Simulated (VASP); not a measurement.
# K2TiSi3O9 (R3) in VASP: electric field gradients with r2SCAN

Aim: the electric field gradients of K2TiSi3O9 with r2SCAN.

All numbers are computed with VASP 6.6.1; they aren't measurements. Logs are shortened: lines on timing, memory, paths and dates and some standing lists are left out, and cuts for length are marked.

### Step 1. The cell of the first run

Symmetry: R3, No. 146, trigonal system. The conventional cell has a = 10.169 Å, b = 10.169 Å, c = 15.019 Å, α = 90.00°, β = 90.00°, γ = 120.00°. K (site symmetry 1) has 9 O at 2.78 to 3.60 Å and 3 Si at 3.33 to 3.50 Å within 3.7 Å. Within 4.2 Å of K (site symmetry 3) lie 12 O at 2.84 to 3.91 Å and 2 Ti at 3.67 to 4.12 Å and 9 Si at 3.77 to 4.04 Å. Ti (site symmetry 3) has 6 O at 1.97 to 2.00 Å within 2.6 Å. Ti (site symmetry 3) has 6 O at 1.97 to 1.99 Å within 2.6 Å. Si (site symmetry 1) has 4 O at 1.62 to 1.66 Å within 2.2 Å. Si (site symmetry 1) has 4 O at 1.62 to 1.67 Å within 2.2 Å. O (site symmetry 1) has 1 Si at 1.63 Å and 1 Ti at 1.97 Å within 2.2 Å. Within 2.2 Å of O (site symmetry 1) lie 2 Si at 1.66 to 1.67 Å.

### Step 2. Electric field gradients, r2SCAN

The input, POSCAR:

```
K2TiSi3O9
1.0
    5.0843729860      2.9354641121      5.0064978880
   -5.0843729860      2.9354641121      5.0064978880
    0.0000000000     -5.8709282242      5.0064978880
K Ti Si O
4 2 6 18
Direct
    0.7696170000      0.9949050000      0.2282120000
    0.9949050000      0.2282120000      0.7696170000
    0.2282120000      0.7696170000      0.9949050000
    0.4965000000      0.4965000000      0.4965000000
    0.2224040000      0.2224040000      0.2224040000
    0.7407780000      0.7407780000      0.7407780000
    0.5099800000      0.0980000000      0.8905580000
    0.8905580000      0.5099800000      0.0980000000
    0.0980000000      0.8905580000      0.5099800000
    0.5490490000      0.4363310000      0.0152100000
    0.0152100000      0.5490490000      0.4363310000
    0.4363310000      0.0152100000      0.5490490000
    0.0999700000      0.0175150000      0.3238770000
    0.1572500000      0.6839550000      0.4670270000
    0.4670270000      0.1572500000      0.6839550000
    0.9424170000      0.6288200000      0.2437560000
    0.6288200000      0.2437560000      0.9424170000
    0.8478570000      0.5564540000      0.5875740000
    0.9106190000      0.9042590000      0.6316010000
    0.9042590000      0.6316010000      0.9106190000
    0.5875740000      0.8478570000      0.5564540000
    0.2437560000      0.9424170000      0.6288200000
    0.6316010000      0.9106190000      0.9042590000
    0.5564540000      0.5875740000      0.8478570000
    0.6839550000      0.4670270000      0.1572500000
    0.1210520000      0.3543670000      0.4263980000
    0.4263980000      0.1210520000      0.3543670000
    0.0175150000      0.3238770000      0.0999700000
    0.3543670000      0.4263980000      0.1210520000
    0.3238770000      0.0999700000      0.0175150000
```

The input, INCAR.step1:

```
SYSTEM = K2TiSi3O9
PREC = Accurate ; ENCUT = 520
ISMEAR = -1 ; SIGMA = 0.02
LREAL = Auto ; LASPH = .TRUE.
NELM = 100 ; NBANDS = 117
GGA = PE ; ALGO = Normal
EDIFF = 1E-4 ; LWAVE = .TRUE.
LCHARG = .FALSE. ; LUSENCCL = .FALSE.
```

The input, INCAR.step2:

```
SYSTEM = K2TiSi3O9
PREC = Accurate ; ENCUT = 520
EDIFF = 1E-8 ; ISMEAR = -1
SIGMA = 0.02 ; LREAL = Auto
LASPH = .TRUE. ; NELM = 100
ALGO = Normal ; ISIF = 2
LWAVE = .FALSE. ; LCHARG = .FALSE.
METAGGA = R2SCAN ; LMIXTAU = .TRUE.
LEFG = .TRUE. ; NBANDS = 117
ISTART = 1 ; LUSENCCL = .FALSE.
```

The input, KPOINTS:

```
regular mesh
0
G
  3 3 3
  0 0 0
```

Potentials or basis: VASP PAW PBE potentials, release 64 (K_sv, Ti_sv, Si, O).

Started as:

```bash
cat potpaw_PBE.64/K_sv/POTCAR potpaw_PBE.64/Ti_sv/POTCAR potpaw_PBE.64/Si/POTCAR potpaw_PBE.64/O/POTCAR > POTCAR
cp INCAR.step1 INCAR
mpirun -np 1 vasp_std > vasp.out
cp INCAR.step2 INCAR
mpirun -np 1 vasp_std > vasp.out
```

OUTCAR:

```text
SYSTEM = K2TiSi3O9
   PREC = Accurate
   ENCUT = 520
   EDIFF = 1E-8
   ISMEAR = -1
   LREAL = Auto
   LASPH = .TRUE.
   NELM = 100
   ISIF = 2
   METAGGA = R2SCAN
   ISTART = 1

 ion  position               nearest neighbor table
   1  0.770  0.995  0.228-  13 2.78  27 2.79  12 3.33   7 3.44
   2  0.995  0.228  0.770-  28 2.78  26 2.79  11 3.33   9 3.44
   3  0.228  0.770  0.995-  30 2.78  29 2.79  10 3.33   8 3.44
   4  0.496  0.496  0.496-  25 2.84  15 2.84  14 2.84
   5  0.222  0.222  0.222-  13 1.97  30 1.97  28 1.97  29 2.00  26 2.00  27 2.00
   6  0.741  0.741  0.741-  19 1.97  20 1.97  23 1.97  24 1.99  21 1.99  18 1.99
   7  0.510  0.098  0.891-  23 1.62  30 1.63  17 1.66  15 1.66  12 2.93  10 2.96   1 3.44
   8  0.891  0.510  0.098-  20 1.62  28 1.63  16 1.66  25 1.66  10 2.93  11 2.96   3 3.44
   9  0.098  0.891  0.510-  19 1.62  13 1.63  22 1.66  14 1.66  11 2.93  12 2.96   2 3.44
  10  0.549  0.436  0.015-  29 1.62  24 1.62  25 1.67  17 1.67   8 2.93   7 2.96   3 3.33
  11  0.015  0.549  0.436-  26 1.62  18 1.62  14 1.67  16 1.67   9 2.93   8 2.96   2 3.33
  12  0.436  0.015  0.549-  27 1.62  21 1.62  15 1.67  22 1.67   7 2.93   9 2.96   1 3.33
  13  0.100  0.018  0.324-   9 1.63   5 1.97   1 2.78
  14  0.157  0.684  0.467-   9 1.66  11 1.67   4 2.84
  15  0.467  0.157  0.684-   7 1.66  12 1.67   4 2.84
  16  0.942  0.629  0.244-   8 1.66  11 1.67
  17  0.629  0.244  0.942-   7 1.66  10 1.67
  18  0.848  0.556  0.588-  11 1.62   6 1.99
  19  0.911  0.904  0.632-   9 1.62   6 1.97
  20  0.904  0.632  0.911-   8 1.62   6 1.97
  21  0.588  0.848  0.556-  12 1.62   6 1.99
  22  0.244  0.942  0.629-   9 1.66  12 1.67
  23  0.632  0.911  0.904-   7 1.62   6 1.97
  24  0.556  0.588  0.848-  10 1.62   6 1.99
  25  0.684  0.467  0.157-   8 1.66  10 1.67   4 2.84
  26  0.121  0.354  0.426-  11 1.62   5 2.00   2 2.79
  27  0.426  0.121  0.354-  12 1.62   5 2.00   1 2.79
  28  0.018  0.324  0.100-   8 1.63   5 1.97   2 2.78
  29  0.354  0.426  0.121-  10 1.62   5 2.00   3 2.79
  30  0.324  0.100  0.018-   7 1.63   5 1.97   3 2.78

  LATTYP: Found a trigonal (rhomboedric) cell.
 ALAT       =     7.7157513773
 COS(alpha) =     0.1315429386

  Lattice vectors:

 A1 = (   5.0843729860,   2.9354641121,   5.0064978880)
 A2 = (  -5.0843729860,   2.9354641121,   5.0064978880)
 A3 = (   0.0000000000,  -5.8709282242,   5.0064978880)

Analysis of symmetry for initial positions (statically):
=====================================================================
 Subroutine PRICEL returns:
 Original cell was already a primitive cell.

 Routine SETGRP: Setting up the symmetry group for a
 trigonal (rhombohedral) supercell.

 Subroutine GETGRP returns: Found  3 space group operations
 (whereof  3 operations were pure point group operations)
 out of a pool of 12 trial point group operations.

The static configuration has the point symmetry C_3 .

Analysis of symmetry for dynamics (positions and initial velocities):
=====================================================================
 Subroutine PRICEL returns:
 Original cell was already a primitive cell.

 Routine SETGRP: Setting up the symmetry group for a
 trigonal (rhombohedral) supercell.

 Subroutine GETGRP returns: Found  3 space group operations
 (whereof  3 operations were pure point group operations)
 out of a pool of 12 trial point group operations.

The dynamic configuration has the point symmetry C_3 .

 Subroutine INISYM returns: Found  3 space group operations
 (whereof  3 operations are pure point group operations),
 and found     1 'primitive' translations

----------------------------------------------------------------------------------------

                                     Primitive cell

  volume of cell :     448.3317

  direct lattice vectors                    reciprocal lattice vectors
     5.084372986  2.935464112  5.006497888     0.098340543  0.056776939  0.066580141
    -5.084372986  2.935464112  5.006497888    -0.098340543  0.056776939  0.066580141
     0.000000000 -5.870928224  5.006497888     0.000000000 -0.113553878  0.066580141

[... 128 lines left out ...]
   POTIM  = 0.5000    time-step for ionic-motion
   TEBEG  =    0.0;   TEEND  =   0.0 temperature during run
   PSTRESS=    0.0 pullay stress
   NELECT =     192.0000    total number of electrons
   NUPDOWN=      -1.0000    fix difference up-down
   EMIN   =  10.00;   EMAX   =-10.00  energy-range for DOS
   EFERMI =   0.00;   METHOD = LEGACY
   ISMEAR =    -1;   SIGMA  =   0.02  broadening in eV -4-tet -1-fermi 0-gaus
   EFERMI_NEDOS =   21; number of points for ismear=-14 and -15
   IALGO  =     38    algorithm
   IMIX   =      4    mixing-type and parameters
     AMIX     =   0.40;   BMIX     =  1.00
     AMIX_MAG =   1.60;   BMIX_MAG =  1.00
  volume/ion in A,a.u.               =      14.94       100.85
  Fermi-wavevector in a.u.,A,eV,Ry     =   1.233982  2.331887 20.717742  1.522711
  Thomas-Fermi vector in A             =   2.368690
   LORBIT       =      0    0 simple, 1 ext, 2 COOP (PROOUT), +10 PAW based schemes
   METAGGA = R2SCAN    functional components
   LHFCALC =     F    Hartree Fock is set to
   AEXX    =    0.0000 exact exchange contribution
   IVDW    =     0    specifies the selected vdW correction
   LEPSILON=     F    determine dielectric tensor
   LRPA    =     F    only Hartree local field effects (RPA)
 non-spin polarized calculation
  energy-cutoff  :      520.00
  volume of cell :      448.33
 maximum number of plane-waves:     12088
 NGX is ok and might be reduce to    60
   NGX = 29   NGY = 29   NGZ = 29

 number of electron     192.0000020 magnetization

 Free energy of the ion-electron system (eV)
  ---------------------------------------------------
  ext. energy  EPLUGINS =         0.00000000
  ---------------------------------------------------
  free energy    TOTEN  =      -299.13448239 eV

  energy without entropy =     -299.13448238  energy(sigma->0) =     -299.13448238

 E-fermi :   0.8090     XC(G=0):  -9.3898

 val. band max:        0.3500119247   @ k =   0.3333   0.0000   0.0000
 cond. band min:       4.2139172755   @ k =   0.0000   0.0000   0.0000
 fundamental gap:      3.8639053508
 Fermi energy:         0.8090355675

 k-point     1 :       0.0000    0.0000    0.0000
  band No.  band energies     occupation
      1     -58.2858      2.00000
      2     -58.2329      2.00000
      3     -33.4446      2.00000
      4     -33.4211      2.00000
      5     -33.4211      2.00000
      6     -33.3927      2.00000
[... 655 lines left out ...]
    107       7.2891      0.00000
    108       7.5915      0.00000
 [bands above 108 left out]

------------------------ aborting loop because EDIFF is reached ----------------------------------------

  FORCE on cell =-STRESS in cart. coord.  units (eV):
  Direction    XX          YY          ZZ          XY          YZ          ZX
  --------------------------------------------------------------------------------------
  -------------------------------------------------------------------------------------
  Total      -11.3915036    -11.3915036    -10.6301229      0.0000335      0.0000000      0.0000000
  in kB      -40.7091627    -40.7091627    -37.9882601      0.0001197      0.0000000      0.0000000
  external PRESSURE =     -39.8021952 kB  Pullay stress =       0.0000000 kB

 VOLUME and BASIS-vectors are now :
 -----------------------------------------------------------------------------
  energy-cutoff  :      520.00
  volume of cell :      448.33
      direct lattice vectors                 reciprocal lattice vectors
     5.084372986  2.935464112  5.006497888     0.098340543  0.056776939  0.066580141
    -5.084372986  2.935464112  5.006497888    -0.098340543  0.056776939  0.066580141
     0.000000000 -5.870928224  5.006497888     0.000000000 -0.113553878  0.066580141

 POSITION                                       TOTAL-FORCE (eV/Angst)
 -----------------------------------------------------------------------------------
     -1.14545      3.83987      9.97662        -0.006883     -0.018760      0.003554
      3.89815     -0.92795      9.97662        -0.012805      0.015340      0.003554
     -2.75270     -2.91192      9.97662         0.019688      0.003419      0.003554
      0.00000      0.00000      7.45718         0.000000      0.000000      0.036637
      0.00000      0.00000      3.34040         0.000000      0.000000     -0.007780
      0.00000      0.00000     11.12611         0.000000      0.000000      0.006133
[... 22 lines left out ...]
     -0.36623      1.58122      4.51494         0.286457      0.194827      0.004670
      1.13843      1.14136      2.20968         0.165112      0.252447      0.186255
 -----------------------------------------------------------------------------------
    total drift:                                0.000000     -0.000001      0.008281

  FREE ENERGIE OF THE ION-ELECTRON SYSTEM (eV)
  ---------------------------------------------------
  free  energy   TOTEN  =      -299.1344823850 eV

  energy  without entropy=     -299.1344823850  energy(sigma->0) =     -299.13448238

 Electric field gradients (V/A^2)
---------------------------------------------------------------------
 ion       V_xx      V_yy      V_zz      V_xy      V_xz      V_yz
---------------------------------------------------------------------
   1      -6.057     5.238     0.819     0.693   -13.015    -2.656
   2       1.814    -2.633     0.819    -5.237     4.208    12.599
   3       3.014    -3.833     0.819     4.544     8.807    -9.944
   4       3.576     3.576    -7.153     0.000    -0.000    -0.000
   5      -2.998    -2.998     5.995     0.000    -0.000     0.000
   6      -4.576    -4.576     9.153    -0.000     0.000     0.000
[... 22 lines left out ...]
  29     -10.896    28.202   -17.306    23.360     4.749    33.187
  30       2.327    13.403   -15.730    44.492    -4.023    -0.986
---------------------------------------------------------------------

 Electric field gradients after diagonalization (V/A^2)
 (convention: |V_zz| > |V_xx| > |V_yy|)
----------------------------------------------------------------------
 ion       V_xx      V_yy      V_zz     asymmetry (V_yy - V_xx)/ V_zz
----------------------------------------------------------------------
   1      11.819     4.316   -16.135       0.465
   2      11.819     4.316   -16.135       0.465
   3      11.819     4.316   -16.135       0.465
   4       3.576     3.576    -7.153       0.000
   5      -2.998    -2.998     5.995       0.000
   6      -4.576    -4.576     9.153       0.000
[... 22 lines left out ...]
  29     -37.046   -16.791    53.837       0.376
  30     -37.232   -15.638    52.869       0.408
----------------------------------------------------------------------

           NMR quadrupolar parameters

 Cq : quadrupolar parameter    Cq=e*Q*V_zz/h
 eta: asymmetry parameters     (V_yy - V_xx)/ V_zz
 Q  : nuclear electric quadrupole moment in mb (millibarn)
----------------------------------------------------------------------
 ion       Cq(MHz)       eta       Q (mb)
----------------------------------------------------------------------
   1      -0.039       0.465       1.000
   2      -0.039       0.465       1.000
   3      -0.039       0.465       1.000
   4      -0.017       0.000       1.000
   5       0.014       0.000       1.000
   6       0.022       0.000       1.000
[... 22 lines left out ...]
  29       0.130       0.376       1.000
  30       0.128       0.408       1.000
----------------------------------------------------------------------
```

Wall time 4.9 min (1 × NVIDIA H100 80GB with 1 thread of Intel Xeon Platinum 8481C at 2.70GHz (Sapphire Rapids), shared host); peak memory 1.5 GiB.

What came out:

| Item | Value |
| --- | --- |
| Free energy | -299.1345 eV |
| Pressure | -4.0 GPa |
| Largest force | 0.422 eV/Å |
| Band gap on the k mesh | 3.86 eV (least direct gap 3.89 eV) |
| Largest electric field gradient by atom | K -16.1, -7.2 (each value once); Ti +6.0, +9.2; Si -25.5, -28.9 (each value once); O +52.9, +69.6, +68.0, +53.1, +51.3, +53.8 (each value once) V/Å² |

Forces on the atoms (eV/Å):
```
K   -0.007 -0.019  0.004
K   -0.013  0.015  0.004
K    0.020  0.003  0.004
K    0.000  0.000  0.037
Ti   0.000  0.000 -0.008
Ti   0.000  0.000  0.006
Si   0.018 -0.007  0.017
Si  -0.003  0.019  0.017
Si  -0.015 -0.012  0.017
Si   0.029 -0.029  0.013
Si   0.010  0.040  0.013
Si  -0.040 -0.011  0.013
O    0.136 -0.269  0.186
O   -0.377 -0.117 -0.151
O    0.289 -0.268 -0.151
O    0.319 -0.192 -0.148
O   -0.325 -0.180 -0.148
O    0.099  0.328  0.133
O    0.289  0.186 -0.070
O    0.017 -0.343 -0.070
O   -0.333 -0.079  0.133
O    0.007  0.372 -0.148
O   -0.305  0.157 -0.070
O    0.235 -0.249  0.133
O    0.087  0.385 -0.151
O   -0.312  0.151  0.005
O    0.025 -0.345  0.005
O   -0.301  0.017  0.186
O    0.286  0.195  0.005
O    0.165  0.252  0.186
```

Stress tensor (GPa, compression positive):
```
-4.07  0.00  0.00
 0.00 -4.07  0.00
 0.00  0.00 -3.80
```

Electric field gradients, principal values (V/Å²):
```csv
atom,least,middle,greatest (by size)
1 K,4.316,11.819,-16.135
2 K,4.316,11.819,-16.135
3 K,4.316,11.819,-16.135
4 K,3.576,3.576,-7.153
5 Ti,-2.998,-2.998,5.995
6 Ti,-4.576,-4.576,9.153
7 Si,9.575,15.952,-25.527
8 Si,9.575,15.952,-25.527
9 Si,9.575,15.952,-25.527
10 Si,6.987,21.960,-28.946
11 Si,6.987,21.960,-28.946
12 Si,6.987,21.960,-28.946
13 O,-15.638,-37.232,52.869
14 O,-10.697,-58.927,69.624
15 O,-10.697,-58.927,69.624
16 O,-11.559,-56.425,67.984
17 O,-11.559,-56.425,67.984
18 O,-13.928,-39.214,53.142
19 O,-15.383,-35.912,51.295
20 O,-15.383,-35.912,51.295
21 O,-13.928,-39.214,53.142
22 O,-11.559,-56.425,67.984
23 O,-15.383,-35.912,51.295
24 O,-13.928,-39.214,53.142
25 O,-10.697,-58.927,69.624
26 O,-16.791,-37.046,53.837
27 O,-16.791,-37.046,53.837
28 O,-15.638,-37.232,52.869
29 O,-16.791,-37.046,53.837
30 O,-15.638,-37.232,52.869
```

Caveat: the cell stands under tension; without QUAD_EFG the Cq values of the log hold for a quadrupole moment of 1 mb, not for the nuclei; the PAW data sets were made with another functional, which shifts forces and pressure a little.
